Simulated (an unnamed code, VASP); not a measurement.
**Cross-check of SiO between VASP and the unnamed code**

One calculation is typed for both programs; each brings its own data sets. How far apart do they land? Of the first pair: The structure shown is the start of the unnamed-code relaxation below; VASP solves that cell, so the two are compared at the walk's first step.

Calculated with the unnamed code; plane waves, with VASP 6.6.1 beside it; PBE.

### 1. The starting structure

The cell holds 4 atoms: 2 Si and 2 O. Cell: a = 3.703 Å, b = 2.943 Å, c = 28.416 Å, α = 90.0°, β = 90.0°, γ = 90.0°. Vacuum lies along c. The height across the vacuum is the one that the program set for its solve, not the one typed.

Structure file:

```cif
data_structure
_symmetry_space_group_name_H-M 'P 1'
_symmetry_Int_Tables_number 1
_cell_length_a 3.7030
_cell_length_b 2.9426
_cell_length_c 28.4165
_cell_angle_alpha 90.000
_cell_angle_beta 90.000
_cell_angle_gamma 90.000
_cell_volume 309.64
loop_
_atom_site_label
_atom_site_type_symbol
_atom_site_fract_x
_atom_site_fract_y
_atom_site_fract_z
_atom_site_occupancy
Si1 Si 0.00000 0.00000 0.36845 1
Si2 Si 0.50000 0.50000 0.28722 1
O3 O 0.27629 0.50000 0.34688 1
O4 O 0.77629 0.00000 0.30879 1
```

### 2. The unnamed code: relaxation, PBE

The unnamed code runs on its default PAW (the set named soft_2) files.

The two programs are compared at the cell with which this relaxation starts, whose forces are those of its first step.

input.yaml

```yaml
crystal:
  lattice:
    - [3.70297661, 0.0, 0.0]
    - [0.0, 2.94258487, 0.0]
    - [0.0, 0.0, 18.63175157]
  atoms:
    - { symbol: Si, position: [0.0, 0.0, 0.56194369] }
    - { symbol: Si, position: [0.5, 0.5, 0.43805631] }
    - { symbol: O, position: [0.276287, 0.5, 0.5290475] }
    - { symbol: O, position: [0.776287, 0.0, 0.4709525] }
  periodic: [true, true, false]
kpoints:
  mp_grid: { grid: [7, 9, 1] }
scf:
  occupations: { method: fermi_dirac, width: 0.05 }
hamiltonian:
  xc: pbe
  pseudopotentials: { kind: paw }
output:
  forces: true
  stress: true
relax:
  f_tol: 0.02
  max_steps: 50
  cell: {}
```

On the command line:

```console
$ dft run input.yaml --threads 4 --pin off --max-ram 8192MiB --backend cpu --events-out ev --progress --plain --runs-dir out
```

Numbers of over 12 decimals in the logs are rounded to 6 here.

What it wrote:

```text
Warning: crystal.periodic: the lattice vector that does not repeat stood 0.000° off the slab's normal, 18.632 Å along it as the deck builds it. The run solves the slab on a vector along the normal, 28.416 Å long, with every atom where it was (on the deck's vector they left 16.32 Å outside them, and the widest stretch free of ions among them is 1.08 Å). A fractional position that the run reports is one of the run's ce [...]
crystal.periodic: the lattice vector that does not repeat stood 0.000° off the slab's normal, 18.632 Å along it as the deck builds it. The run solves the slab on a vector along the normal, 28.416 Å long, with every atom where it was (on the deck's vector they left 16.32 Å outside them, and the widest stretch free of ions among them is 1.08 Å). A fractional position that the run reports is one of the run's cell, which [...]
Engine: dft, x86_64-unknown-linux-gnu
Pseudopotentials: kind: paw
Pseudopotential: Si, paw, valence charge 4, recommended cutoff 420 eV (normal), Si.paw
Pseudopotential: O, paw, valence charge 6, recommended cutoff 420 eV (normal), O.paw
Functional definition: PBE
  parameter kappa = 0.804
  parameter beta = 0.066725
  exchange = pbe_x(kappa = kappa, mu = beta*pi^2/3)
  correlation = pbe_c(beta = beta)
Crystal: 4 atoms, lattice volume = 309.635 Å³
Basis set: ecut = 420 eV, 5979 PW (Γ), exchange–correlation on 50×40×384 points (8 copies of the dense FFT grid, shifted against one another)
Bands: 14, of which v1, the nominal top of the filled ones, is band 10 counted from 1 (9 counted from 0)
Symmetry: 4 space group operations
Space group: Pmn21 (ITA 31), of the structure as read, at distance tolerance 6.8e-5 Å
k-points: 20 of 63 (time reversal used)
Non-local potential: Si, projectors of the file, l = 0: 2, l = 1: 2, l = 2: 2
Non-local potential: O, projectors of the file, l = 0: 2, l = 1: 2, l = 2: 1
PAW form: soft (Blöchl's): semilocal exchange-correlation on the pseudo side does not see the compensation charge
PAW one-centre angular grid: Si, 110 points (default); XC on 64 Gauss nodes
PAW one-centre angular grid: O, 110 points (default); XC on 64 Gauss nodes
Initial density: superposition of atomic densities (neutral atoms: chi_scale 0, normalization atom), corrected by the library's trained network
Initial wavefunctions: pseudopotential atomic-orbital guess
Functional: x = pbe(κ = 0.804, μ = 0.219515), c = pbe(β = 0.066725)
SCF iter   1: F=—  HF=-2406.335753 eV  |F-HF|=—  |Δ(HF+E_count)|=         —  Δρ=2.38e-3  dr2=2.86e-2  ethr=1.77e-3  ⟨swp⟩=11.2  Hψ=2737  notcnv=0
preconditioner: auto → Resta (q_TF=auto, 1.728 Å⁻¹)  ε∞=1.9  [insulator: Δε(μ)=2.187 eV  Ē_g=9.132 eV  σ=0.050 eV  W_gap=1.00  n_scr=20 (ndim 8)  ℏωp=8.4 eV  f_vac=0.761  D(μ)=0.00/eV (n_scr^D=0)  ε∞_Penn≈1.9  vacuum switching on, ρ_ref=6.0e-3 e/Å³]
[...]
Basis set: ecut = 420 eV, 6769 PW (Γ), exchange–correlation on 60×36×384 points (8 copies of the dense FFT grid, shifted against one another)
iter 1 solved again at ethr=1.90e-6 eV; its pass at ethr=3.10e-3 eV (dr2=3.79e-4 eV) is discarded
SCF iter   1: F=—  HF=-2406.802010 eV  |F-HF|=—  |Δ(HF+E_count)|=         —  Δρ=2.47e-4  dr2=2.97e-5  ethr=1.90e-6  ⟨swp⟩=4.8  Hψ=3884  notcnv=0
preconditioner: auto → Resta (q_TF=auto, 1.700 Å⁻¹)  ε∞=1.7  [insulator: Δε(μ)=1.475 eV  Ē_g=9.823 eV  σ=0.050 eV  W_gap=1.00  n_scr=32 (ndim 8)  ℏωp=8.0 eV  f_vac=0.776  D(μ)=0.00/eV (n_scr^D=0)  ε∞_Penn≈1.7  vacuum switching on, ρ_ref=7.0e-3 e/Å³]
SCF iter   2: F=—  HF=-2406.802562 eV  |F-HF|=—  |Δ(HF+E_count)|=   5.52e-4  Δρ=1.18e-4  dr2=1.04e-5  ethr=1.48e-7  ⟨swp⟩=2.5  Hψ=571  notcnv=0
SCF iter   3: F=—  HF=-2406.802756 eV  |F-HF|=—  |Δ(HF+E_count)|=   1.93e-4  Δρ=5.70e-5  dr2=2.15e-6  ethr=5.20e-8  ⟨swp⟩=2.9  Hψ=539  notcnv=0
SCF iter   4: F=—  HF=-2406.802884 eV  |F-HF|=—  |Δ(HF+E_count)|=   1.28e-4  Δρ=3.89e-6  dr2=1.38e-8  ethr=1.08e-8  ⟨swp⟩=2.6  Hψ=557  notcnv=0
SCF iter   5: F=—  HF=-2406.802884 eV  |F-HF|=—  |Δ(HF+E_count)|=   5.86e-7  Δρ=9.36e-7  dr2=1.18e-9  ethr=6.90e-11  ⟨swp⟩=3.8  Hψ=694  notcnv=0
SCF iter   6: F=—  HF=-2406.802884 eV  |F-HF|=—  |Δ(HF+E_count)|=   3.85e-8  Δρ=1.59e-7  dr2=4.94e-11  ethr=5.88e-12  ⟨swp⟩=2.5  Hψ=526  notcnv=0
SCF iter   7: F=-2406.802884 eV  HF=-2406.802884 eV  |F-HF|=8.82e-11  |Δ(HF+E_count)|=   3.87e-9  Δρ=1.95e-8  dr2=1.33e-12  ethr=1.00e-12  ⟨swp⟩=9.9  Hψ=1911  notcnv=0
SCF 15 converged in 7 iterations: F = -2406.802884 eV  dr2 = 1.33e-12
relax step  15: F+E_penalty+E_count = -2406.80288415 eV  Δ(F+E_penalty+E_count) = -1.306e-2 eV  max|allowed force component| = 2.844e-3 eV/Å  Δτ_max = 0.0000 Å  P = +0.098 N/m  Ω = 342.085 Å³  fix = [c, alpha, beta]  reactions: c +0.000 N/m  stress off target by 2.37e-1 N/m on what of the cell is left free  SCF on the basis re-selected at this cell (its energy is not comparable with the rows above)  (7 SCF iters)
[...]
relax step  16: F+E_penalty+E_count = -2406.80273546 eV  Δ(F+E_penalty+E_count) = +1.487e-4 eV  max|allowed force component| = 3.478e-3 eV/Å  Δτ_max = 0.0109 Å  P = +0.001 N/m  Ω = 343.845 Å³  energy of the carried Pulay correction = -8.215e-4 eV  fix = [c, alpha, beta]  reactions: c +0.000 N/m  (5 SCF iters, dr2 threshold 9.26e-8 eV, accepted)
[...]
relax step  17: F+E_penalty+E_count = -2406.80355489 eV  Δ(F+E_penalty+E_count) = -8.194e-4 eV  max|allowed force component| = 3.686e-3 eV/Å  Δτ_max = 0.0000 Å  P = +0.006 N/m  Ω = 343.845 Å³  fix = [c, alpha, beta]  reactions: c +0.000 N/m  stress off target by 3.64e-2 N/m on what of the cell is left free  SCF on the basis re-selected at this cell (its energy is not comparable with the rows above)  (6 SCF iters)
basis re-selected at this cell: Δ(F+E_penalty+E_count) = -8.194e-4 eV, ΔP = +0.005 N/m vs the last step (what re-selecting the basis moved, of the pressure what is left beyond the Pulay correction that the steps carried, after the strain that the cell walked since its last selection, with what the two solves' SCF thresholds leave and, on support functions, any second-order correction that the steps lacked; it is no measure of the basis error at this ecutwfc). The dense FFT grid was sized anew with the basis: this SCF ran on 32×18×192 points, the steps before it on 30×18×192, so part of this shift can come from that change (see relax.cell in the input reference). [rest of the remark cut]
SCF converged after 6 iterations
Free energy (F): -2406.803555 eV
Harris-Foulkes:  -2406.803555 eV  (|F-HF|=1.98e-8)
Internal energy: -2406.803555 eV  (E = F + TS)
E sigma→0 (E₀):  -2406.803555 eV
Entropy (-TS):   -0.000000 eV (-0.000 meV/atom)
Fermi energy:    -4.696417 eV
--- Per-component energies (eV) ---
  E_band       = -280.986191
  E_kinetic    = 433.894148
  E_local      = -19209.382308  (includes V_loc(G=0)·N_el)
  E_nonlocal   = 146.660437
  E_hartree    = 9352.459120
  E_xc         = -257.670741
  E_vxc        = -281.259975  (∫ρ·V_xc dr)
  E_paw        = -1340.881748  (= ΣΔE_a)
  E_vpaw       = -75.821755  (= ΣTr[D̂ρ^β])
  E_aug_tail   = 0.005024  (compensation charges beyond the density's cutoff)
  E_ewald      = 8468.112514
  E_smearing   = -0.000000  (= −TS)
  E_closure    = 0.000000  (closes the sum)
  Σ components = -2406.803555   (vs F -2406.803555, Δ=0.00e0)
--- Forces (eV/Å), atoms counted from 1 ---
  atom   1  Si    -0.00230812     0.00000000     0.00152671
  atom   2  Si    -0.00230812     0.00000000    -0.00152671
  atom   3  O      0.00230816    -0.00000000    -0.00368643
  atom   4  O      0.00230816    -0.00000000     0.00368643
  max |Σ_I F_I| component: 7.47e-8 eV/Å
--- 2D stress c σ (N/m, compression-positive) ---
        0.036351       0.000000      -0.000000
        0.000000      -0.023646       0.000000
       -0.000000       0.000000       0.000000
  P = ½ c Tr σ = 0.0064 N/m
--- Relaxed structure (14 steps of the walk, 13 accepted, 3 SCFs on fresh bases) ---
  F+E_penalty+E_count = -2406.80355489 eV   max|allowed force component| = 3.686e-3 eV/Å   (the final SCF, on the basis selected at the relaxed cell)
  cell:  # Å, volume = 343.8455 Å³
    - [4.512144, -2.6693487137154056e-17, 0]
    - [-2.1212084128538188e-17, 2.681699, 0]
    - [0, 0, 28.416478]
  atoms:
    - { symbol: Si, position: [0.028817, -2.0130182052219373e-18, 0.364577] }
    - { symbol: Si, position: [0.528817, 0.5, 0.291090] }
    - { symbol: O, position: [0.247470, 0.5, 0.337649] }
    - { symbol: O, position: [0.747470, 2.013018205221936e-18, 0.318018] }
```

The job ended after 15 s (4 threads of AMD EPYC 9R45 (Zen 5), shared host; peak memory 0.6 GiB).

### 3. VASP: single point, PBE, start cell, pair 1

The same cell, functional, mesh and smearing now go to VASP, with its own data sets.

Lines of VASP's logs that name or quote its potential files are left out.

INCAR

```
SYSTEM = SiO
PREC = Accurate
ENCUT = 520
EDIFF = 1E-06
NELM = 120
ISMEAR = -1
SIGMA = 0.05
LREAL = .FALSE.
ALGO = Normal
GGA = PE
NBANDS = 16
LORBIT = 11
LWAVE = .FALSE.
LCHARG = .FALSE.
ISIF = 2
LDIPOL = .TRUE.
IDIPOL = 3
DIPOL = 0.5 0.5 0.328
LVHAR = .TRUE.
LASPH = .TRUE.
GGA_COMPAT = .FALSE.
EFERMI = MIDGAP
NELMDL = -8
KPAR = 2
```

POSCAR

```
SiO
1.0
    3.7029770000      0.0000000000      0.0000000000
    0.0000000000      2.9425850000      0.0000000000
    0.0000000000      0.0000000000     28.4164780000
Si O
2 2
Direct
    0.0000000000      0.0000000000      0.3684480181
    0.4999998650      0.4999998301      0.2872191269
    0.2762868903      0.4999998301      0.3468790890
    0.7762870253      0.0000000000      0.3087880912
```

KPOINTS

```
Automatic mesh
0
Gamma
7 9 1
0 0 0
```

Potentials, in the order of the species: Si and O (PBE family, release 64).

On the command line:

```console
$ mpirun -np 2 vasp_std
```

What it wrote:

```text
[banner, memory and clock lines left out]
running    2 mpi-ranks, on    1 nodes
 distrk:  each k-point on    1 cores,    2 groups
 distr:  one band on    1 cores,    1 groups

 POSCAR found type information on POSCAR SiO
 POSCAR found :  2 types and       4 ions
 LDA part: xc-table for (Slater+PW92), standard interpolation
 POSCAR, INCAR and KPOINTS ok, starting setup
 FFT: planning ... GRIDC
 FFT: planning ... GRID_SOFT
 FFT: planning ... GRID
 WAVECAR not read
 entering main loop
       N       E                     dE             d eps       ncg     rms          rms(c)
DAV:   1     0.186314590228E+03    0.18631E+03   -0.67640E+03   656   0.880E+02
DAV:   2     0.570904246454E+01   -0.18061E+03   -0.16675E+03  1072   0.189E+02
DAV:   3    -0.272699498726E+02   -0.32979E+02   -0.32717E+02   832   0.107E+02
DAV:   4    -0.281306675177E+02   -0.86072E+00   -0.85912E+00   840   0.204E+01
DAV:   5    -0.281423131892E+02   -0.11646E-01   -0.11642E-01   904   0.225E+00
DAV:   6    -0.281425971073E+02   -0.28392E-03   -0.28386E-03   896   0.358E-01
DAV:   7    -0.281426061563E+02   -0.90491E-05   -0.90489E-05   912   0.568E-02
DAV:   8    -0.281426064867E+02   -0.33033E-06   -0.33033E-06   880   0.110E-02    0.110E+01
DAV:   9    -0.256572108711E+02    0.24854E+01   -0.12630E+01   776   0.266E+01    0.550E+00
DAV:  10    -0.256391712031E+02    0.18040E-01   -0.63668E-01   848   0.599E+00    0.248E+00
DAV:  11    -0.256277305760E+02    0.11441E-01   -0.85877E-02   928   0.229E+00    0.986E-01
DAV:  12    -0.256260882699E+02    0.16423E-02   -0.17649E-02   960   0.987E-01    0.150E-01
DAV:  13    -0.256263352176E+02   -0.24695E-03   -0.14563E-03   944   0.297E-01    0.449E-02
DAV:  14    -0.256263493697E+02   -0.14152E-04   -0.19472E-04   960   0.863E-02    0.253E-02
[...]
DAV:  18    -0.256266292936E+02   -0.38538E-04   -0.96402E-06   896   0.199E-02    0.238E-03
DAV:  19    -0.256266553440E+02   -0.26050E-04   -0.10965E-06   760   0.597E-03    0.101E-03
DAV:  20    -0.256266778859E+02   -0.22542E-04   -0.64213E-07   728   0.379E-03    0.830E-04
DAV:  21    -0.256266921044E+02   -0.14218E-04   -0.41536E-07   704   0.233E-03    0.287E-04
DAV:  22    -0.256266958946E+02   -0.37902E-05   -0.51186E-08   744   0.848E-04    0.220E-04
DAV:  23    -0.256266991055E+02   -0.32109E-05   -0.68725E-08   728   0.655E-04    0.900E-05
DAV:  24    -0.256267004295E+02   -0.13239E-05   -0.23494E-08   736   0.408E-04    0.566E-05
DAV:  25    -0.256267009135E+02   -0.48397E-06   -0.62054E-09   712   0.214E-04
   1 F= -.25626701E+02 E0= -.25626701E+02  d E =-.100369E-09
```

Hardware: 2 MPI ranks of Intel Xeon Platinum 8259CL at 2.50GHz (Skylake/Cascade Lake), shared host.

(Continued in part 2 of 2.)

[Lines on the potential files, build, host, timing and source positions are cut from VASP's logs without a mark.]

[Logs are printed without paths, hosts, clocks, repeated set-up lines and the standing remarks that a program may print on its own settings, such as how far it seeks lower states.]

[Hosts, paths, dates, database ids (printed as entryN), source tags and the programs' standing remarks are cut or masked in the printed files.]

[VASP runs that did not converge can be left out without a line of their own.]
